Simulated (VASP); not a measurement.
# V2O5 in VASP: single point with PBEsol+U

Aim: the single point of V2O5 with PBEsol+U.

Everything below comes from runs of VASP 6.6.1. Logs are shortened: lines on timing, memory, paths and dates and some standing lists are left out, and cuts for length are marked.

## Step 1: The cell of the first run

The cell holds a slab with vacuum, 14 atoms: a = 6.290 Å, b = 6.597 Å, c = 19.595 Å, α = 90.00°, β = 90.00°, γ = 75.91°.

## Step 2: Single point, PBEsol+U, collinear spin, ferromagnetic start

The input, INCAR:

```
PREC     = Accurate       # precision mode
ENCUT    = 520            # plane-wave cutoff, eV
EDIFF    = 1E-6           # SCF threshold, eV
ISMEAR   = -1             # smearing method
SIGMA    = 0.02           # smearing width, eV
LREAL    = F              # projectors in reciprocal space
LASPH    = T              # aspherical terms in the spheres
NELM     = 150            # most SCF steps
ALGO     = Normal         # electronic algorithm
ISIF     = 2              # what is computed and relaxed
LWAVE    = F              # write WAVECAR
LCHARG   = F              # write CHGCAR
ISPIN    = 2              # spin polarisation
MAGMOM   = 0 0 0 0 0 0 0 0 0 0 2 2 2 2 # initial moments
LORBIT   = 11             # projections on sites
LMAXMIX  = 4              # l up to which the mixer works
LDAU     = T              # DFT+U
LDAUTYPE = 2            
LDAUL    = -1 2           # shell
LDAUU    = 0 3.25         # U, eV
LDAUJ    = 0 0          
LDAUPRINT= 1            
GGA      = PS             # functional
NBANDS   = 73             # bands
KPAR     = 4
```

The input, KPOINTS:

```
regular mesh
0
Gamma
  4 4 1
```

The input, POSCAR:

```
V2O5
1.0
    6.2899000000      0.0000000000      0.0000000000
    1.6056720000      6.3988500000      0.0000000000
    0.0000000000      0.0000000000     19.5947179511
O V
10 4
Direct
    0.4823627090      0.2903997830      0.6172437890
    0.1384892690      0.8632315300      0.5975374130
    0.1157369090      0.2959413790      0.5390653800
    0.4609363660      0.9862109520      0.5134002050
    0.3644306290      0.5632298410      0.5092841160
    0.7850689730      0.6462179500      0.4907158840
    0.6885632360      0.2232368390      0.4865997950
    0.0337626930      0.9135064120      0.4609346200
    0.0110103330      0.3462162610      0.4024625870
    0.6671368930      0.9190480080      0.3827562110
    0.4105489390      0.2908117680      0.5389340690
    0.2478645330      0.8334866050      0.5227654350
    0.9016350690      0.3759611870      0.4772345650
    0.7389506630      0.9186360230      0.4610659310
```

Potentials or basis: VASP PAW PBE potentials, release 64 (O, V_sv).

Run with:

```console
> cat potpaw_PBE.64/O/POTCAR potpaw_PBE.64/V_sv/POTCAR > POTCAR
> mpirun -np 4 vasp_std > vasp.out
```

OUTCAR:

```text
PREC = Accurate
   ENCUT = 520
   EDIFF = 1E-6
   ISMEAR = -1
   LREAL = F
   LASPH = T
   NELM = 150
   ISIF = 2
   ISPIN = 2
   LORBIT = 11
   GGA = PS

 ion  position               nearest neighbor table
   1  0.482  0.290  0.617-  11 1.60
   2  0.138  0.863  0.598-  12 1.61
   3  0.116  0.296  0.539-  13 1.79  11 1.85
   4  0.461  0.986  0.513-  12 1.87  14 1.98  11 2.02
   5  0.364  0.563  0.509-  12 1.77  11 1.84
   6  0.785  0.646  0.491-  13 1.77  14 1.84
   7  0.689  0.223  0.487-  13 1.87  11 1.98  14 2.02
   8  0.034  0.914  0.461-  12 1.79  14 1.85
   9  0.011  0.346  0.402-  13 1.61
  10  0.667  0.919  0.383-  14 1.60
  11  0.411  0.291  0.539-   1 1.60   5 1.84   3 1.85   7 1.98   4 2.02
  12  0.248  0.833  0.523-   2 1.61   5 1.77   8 1.79   4 1.87
  13  0.902  0.376  0.477-   9 1.61   6 1.77   3 1.79   7 1.87
  14  0.739  0.919  0.461-  10 1.60   6 1.84   8 1.85   4 1.98   7 2.02

  LATTYP: Found a simple monoclinic cell.
 ALAT       =     6.2899000000
 B/A-ratio  =     3.1152670076
 C/A-ratio  =     1.0488611158
 COS(beta)  =    -0.2433857281

  Lattice vectors:

 A1 = (   6.2899000000,   0.0000000000,   0.0000000000)
 A2 = (   0.0000000000,   0.0000000000,  19.5947179511)
 A3 = (  -1.6056720000,  -6.3988500000,   0.0000000000)

Analysis of symmetry for initial positions (statically):
=====================================================================
 Subroutine PRICEL returns:
 Original cell was already a primitive cell.

 Routine SETGRP: Setting up the symmetry group for a
 simple monoclinic supercell.

 Subroutine GETGRP returns: Found  2 space group operations
 (whereof  1 operations were pure point group operations)
 out of a pool of  4 trial point group operations.

The static configuration has the point symmetry C_1 .
 The point group associated with its full space group is S_2 .

Analysis of symmetry for dynamics (positions and initial velocities):
=====================================================================
 Subroutine PRICEL returns:
 Original cell was already a primitive cell.

 Routine SETGRP: Setting up the symmetry group for a
 simple monoclinic supercell.

 Subroutine GETGRP returns: Found  2 space group operations
 (whereof  1 operations were pure point group operations)
 out of a pool of  4 trial point group operations.

The dynamic configuration has the point symmetry C_1 .
 The point group associated with its full space group is S_2 .

Analysis of structural, dynamic, and magnetic symmetry:
=====================================================================
 Subroutine PRICEL returns:
 Original cell was already a primitive cell.

 Routine SETGRP: Setting up the symmetry group for a
 simple monoclinic supercell.

 Subroutine GETGRP returns: Found  2 space group operations
 (whereof  1 operations were pure point group operations)
 out of a pool of  4 trial point group operations.

The overall configuration has the point symmetry C_1 .
 The point group associated with its full space group is S_2 .

 Subroutine INISYM returns: Found  2 space group operations
 (whereof  1 operations are pure point group operations),
 and found     1 'primitive' translations

----------------------------------------------------------------------------------------

                                     Primitive cell

  volume of cell :     788.6507

  direct lattice vectors                    reciprocal lattice vectors
     6.289900000  0.000000000  0.000000000     0.158985040 -0.039894329  0.000000000
     1.605672000  6.398850000  0.000000000     0.000000000  0.156278081  0.000000000
[... 133 lines left out ...]
 NGX is ok and might be reduce to    48
   NGX = 23   NGY = 25   NGZ = 73

 number of electron     112.0000006 magnetization       0.0000645

atom =  11  type =  2  l = 2

 onsite density matrix

spin component  1
[... 116 lines left out ...]
  o =  0.1369  v =  0.9423 -0.2712  0.0345 -0.0946  0.1687  0.0000  0.0000  0.0000  0.0000  0.0000      0.0000  0.0000  0.0000  0.0000  0.0000  0.0000  0.0000  0.0000  0.0000  0.0000
  o =  0.1369  v =  0.0000  0.0000  0.0000  0.0000  0.0000  0.9423 -0.2712  0.0345 -0.0946  0.1687      0.0000  0.0000  0.0000  0.0000  0.0000  0.0000  0.0000  0.0000  0.0000  0.0000
  o =  0.2857  v = -0.3122 -0.6275  0.2569 -0.5504  0.3738  0.0000  0.0000  0.0000  0.0000  0.0000      0.0000  0.0000  0.0000  0.0000  0.0000  0.0000  0.0000  0.0000  0.0000  0.0000
  o =  0.2857  v =  0.0000  0.0000  0.0000  0.0000  0.0000 -0.3122 -0.6275  0.2569 -0.5504  0.3738      0.0000  0.0000  0.0000  0.0000  0.0000  0.0000  0.0000  0.0000  0.0000  0.0000
  o =  0.3017  v = -0.1093 -0.6758 -0.3131  0.6569 -0.0433  0.0000  0.0000  0.0000  0.0000  0.0000      0.0000  0.0000  0.0000  0.0000  0.0000  0.0000  0.0000  0.0000  0.0000  0.0000
  o =  0.3017  v =  0.0000  0.0000  0.0000  0.0000  0.0000 -0.1093 -0.6758 -0.3131  0.6569 -0.0433      0.0000  0.0000  0.0000  0.0000  0.0000  0.0000  0.0000  0.0000  0.0000  0.0000
  o =  0.3390  v =  0.0521 -0.2752  0.2010 -0.2385 -0.9079  0.0000  0.0000  0.0000  0.0000  0.0000      0.0000  0.0000  0.0000  0.0000  0.0000  0.0000  0.0000  0.0000  0.0000  0.0000
  o =  0.3390  v =  0.0000  0.0000  0.0000  0.0000  0.0000  0.0521 -0.2752  0.2010 -0.2385 -0.9079      0.0000  0.0000  0.0000  0.0000  0.0000  0.0000  0.0000  0.0000  0.0000  0.0000
  o =  0.4841  v =  0.0034  0.0161  0.8913  0.4469  0.0752  0.0000  0.0000  0.0000  0.0000  0.0000      0.0000  0.0000  0.0000  0.0000  0.0000  0.0000  0.0000  0.0000  0.0000  0.0000
  o =  0.4841  v =  0.0000  0.0000  0.0000  0.0000  0.0000  0.0034  0.0161  0.8913  0.4469  0.0752      0.0000  0.0000  0.0000  0.0000  0.0000  0.0000  0.0000  0.0000  0.0000  0.0000

 number of electron     112.0000006 magnetization      -0.0000516

 Free energy of the ion-electron system (eV)
  ---------------------------------------------------
  ext. energy  EPLUGINS =         0.00000000
  ---------------------------------------------------
  free energy    TOTEN  =      -108.18215253 eV

  energy without entropy =     -108.18215253  energy(sigma->0) =     -108.18215253

 E-fermi :  -5.9891     XC(G=0):  -2.8301

 val. band max:       -6.6101259427   @ k =   0.5000   0.5000   0.0000
 cond. band min:      -4.1597887708   @ k =   0.5000   0.5000   0.0000
 fundamental gap:      2.4503371719
 Fermi energy:        -5.9890779421

 spin component 1

 k-point     1 :       0.0000    0.0000    0.0000
  band No.  band energies     occupation
      1     -70.8721      1.00000
      2     -70.8680      1.00000
      3     -70.4652      1.00000
      4     -70.4649      1.00000
      5     -44.8825      1.00000
      6     -44.8816      1.00000
[... 699 lines left out ...]
     67      -2.0671      0.00000
     68      -1.8914      0.00000
 Fermi energy:        -5.9890779421

 spin component 2

 k-point     1 :       0.0000    0.0000    0.0000
  band No.  band energies     occupation
      1     -70.8721      1.00000
      2     -70.8680      1.00000
      3     -70.4652      1.00000
      4     -70.4649      1.00000
      5     -44.8825      1.00000
      6     -44.8816      1.00000
[... 699 lines left out ...]
     67      -2.0671      0.00000
     68      -1.8914      0.00000
 [bands above 68 left out]

------------------------ aborting loop because EDIFF is reached ----------------------------------------

  FORCE on cell =-STRESS in cart. coord.  units (eV):
  Direction    XX          YY          ZZ          XY          YZ          ZX
  --------------------------------------------------------------------------------------
  -------------------------------------------------------------------------------------
  Total       -5.8198182     -5.9023987     -7.5130736      0.2013793     -0.2479488      0.2253591
  in kB      -11.8232076    -11.9909733    -15.2631277      0.4091106     -0.5037186      0.4578265
  external PRESSURE =     -13.0257696 kB  Pullay stress =       0.0000000 kB

 VOLUME and BASIS-vectors are now :
 -----------------------------------------------------------------------------
  energy-cutoff  :      520.00
  volume of cell :      788.65
      direct lattice vectors                 reciprocal lattice vectors
     6.289900000  0.000000000  0.000000000     0.158985040 -0.039894329  0.000000000
     1.605672000  6.398850000  0.000000000     0.000000000  0.156278081  0.000000000
     0.000000000  0.000000000 19.594717951     0.000000000  0.000000000  0.051034161

 POSITION                                       TOTAL-FORCE (eV/Angst)
 -----------------------------------------------------------------------------------
      3.50030      1.85822     12.09472        -0.332018     -0.010524     -1.001492
      2.25715      5.52369     11.70858         0.481154     -0.106338     -0.934937
      1.20316      1.89368     10.56283         0.099686      0.088309     -0.308305
      4.48277      6.31062     10.05993        -0.043057      0.016348     -0.053825
      3.19659      3.60402      9.97928        -0.101677      0.032960      0.165025
      5.97562      4.13505      9.61544         0.101677     -0.032960     -0.165025
      4.68944      1.42846      9.53479         0.043057     -0.016348      0.053825
      1.67916      5.84539      9.03188        -0.099686     -0.088309      0.308305
      0.62516      2.21539      7.88614        -0.481154      0.106338      0.934937
      5.67191      5.88085      7.50000         0.332018      0.010524      1.001492
      3.04926      1.86086     10.56026         0.077752      0.015541      0.594895
      2.89735      5.33336     10.24344        -0.338190      0.029398      0.515856
      6.27486      2.40572      9.35128         0.338190     -0.029398     -0.515856
      6.12295      5.87821      9.03446        -0.077752     -0.015541     -0.594895
 -----------------------------------------------------------------------------------
    total drift:                                0.000052      0.000002     -0.000022

  FREE ENERGIE OF THE ION-ELECTRON SYSTEM (eV)
  ---------------------------------------------------
  free  energy   TOTEN  =      -108.1821525350 eV

  energy  without entropy=     -108.1821525350  energy(sigma->0) =     -108.18215253

 total charge

# of ion       s       p       d       tot
------------------------------------------
    1        1.613   3.295   0.000   4.909
    2        1.609   3.307   0.000   4.916
    3        1.576   3.430   0.000   5.006
    4        1.559   3.475   0.000   5.033
    5        1.573   3.443   0.000   5.016
    6        1.573   3.443   0.000   5.016
    7        1.559   3.475   0.000   5.033
    8        1.576   3.430   0.000   5.006
    9        1.609   3.307   0.000   4.916
   10        1.613   3.295   0.000   4.909
   11        2.355   6.389   3.050  11.795
   12        2.376   6.397   3.146  11.918
   13        2.376   6.397   3.146  11.918
   14        2.355   6.389   3.050  11.795
--------------------------------------------------
tot         25.320  59.474  12.392  97.186

 magnetization (x)

# of ion       s       p       d       tot
------------------------------------------
    1        0.000   0.000   0.000   0.000
    2        0.000   0.000   0.000   0.000
    3        0.000   0.000   0.000   0.000
    4        0.000   0.000   0.000   0.000
    5        0.000   0.000   0.000   0.000
    6        0.000   0.000   0.000   0.000
    7        0.000   0.000   0.000   0.000
    8        0.000   0.000   0.000   0.000
    9        0.000   0.000   0.000   0.000
   10        0.000   0.000   0.000   0.000
   11       -0.000   0.000  -0.000  -0.000
   12       -0.000   0.000  -0.000  -0.000
   13       -0.000   0.000  -0.000  -0.000
   14       -0.000   0.000  -0.000  -0.000
--------------------------------------------------
tot          0.000   0.000  -0.000   0.000
```

Run time: 18 min. Hardware: 4 MPI ranks of Intel Xeon Platinum 8488C (Sapphire Rapids), shared host; peak memory 1.6 GiB.

Results:

| Item | Value |
| --- | --- |
| Free energy | -108.1822 eV |
| Largest force | 1.057 eV/Å |
| Band gap on the k mesh | 2.45 eV, direct |
| Net moment | 0.00 μB per cell |
| Valence electrons inside the program's atomic spheres | O 4.91, 4.92, 5.01, 5.03, 5.02; V 11.79, 11.92 |

Forces on the atoms (eV/Å):
```
O   -0.332 -0.011 -1.001
O    0.481 -0.106 -0.935
O    0.100  0.088 -0.308
O   -0.043  0.016 -0.054
O   -0.102  0.033  0.165
O    0.102 -0.033 -0.165
O    0.043 -0.016  0.054
O   -0.100 -0.088  0.308
O   -0.481  0.106  0.935
O    0.332  0.011  1.001
V    0.078  0.016  0.595
V   -0.338  0.029  0.516
V    0.338 -0.029 -0.516
V   -0.078 -0.016 -0.595
```

Eigenvalues of the final occupation matrices:
| site | spin | trace | eigenvalues |
| --- | --- | --- | --- |
| site 11 d | 1 | 1.55 | 0.14 0.29 0.30 0.34 0.48 |
| site 11 d | 2 | 1.55 | 0.14 0.29 0.30 0.34 0.48 |
| site 12 d | 1 | 1.60 | 0.23 0.24 0.32 0.34 0.48 |
| site 12 d | 2 | 1.60 | 0.23 0.24 0.32 0.34 0.48 |
| site 13 d | 1 | 1.60 | 0.23 0.24 0.32 0.34 0.48 |
| site 13 d | 2 | 1.60 | 0.23 0.24 0.32 0.34 0.48 |
| site 14 d | 1 | 1.55 | 0.14 0.29 0.30 0.34 0.48 |
| site 14 d | 2 | 1.55 | 0.14 0.29 0.30 0.34 0.48 |

Caveat: the PAW data sets were made with another functional, which shifts forces and pressure a little. The state reached can hang on the start; a lower one may exist.
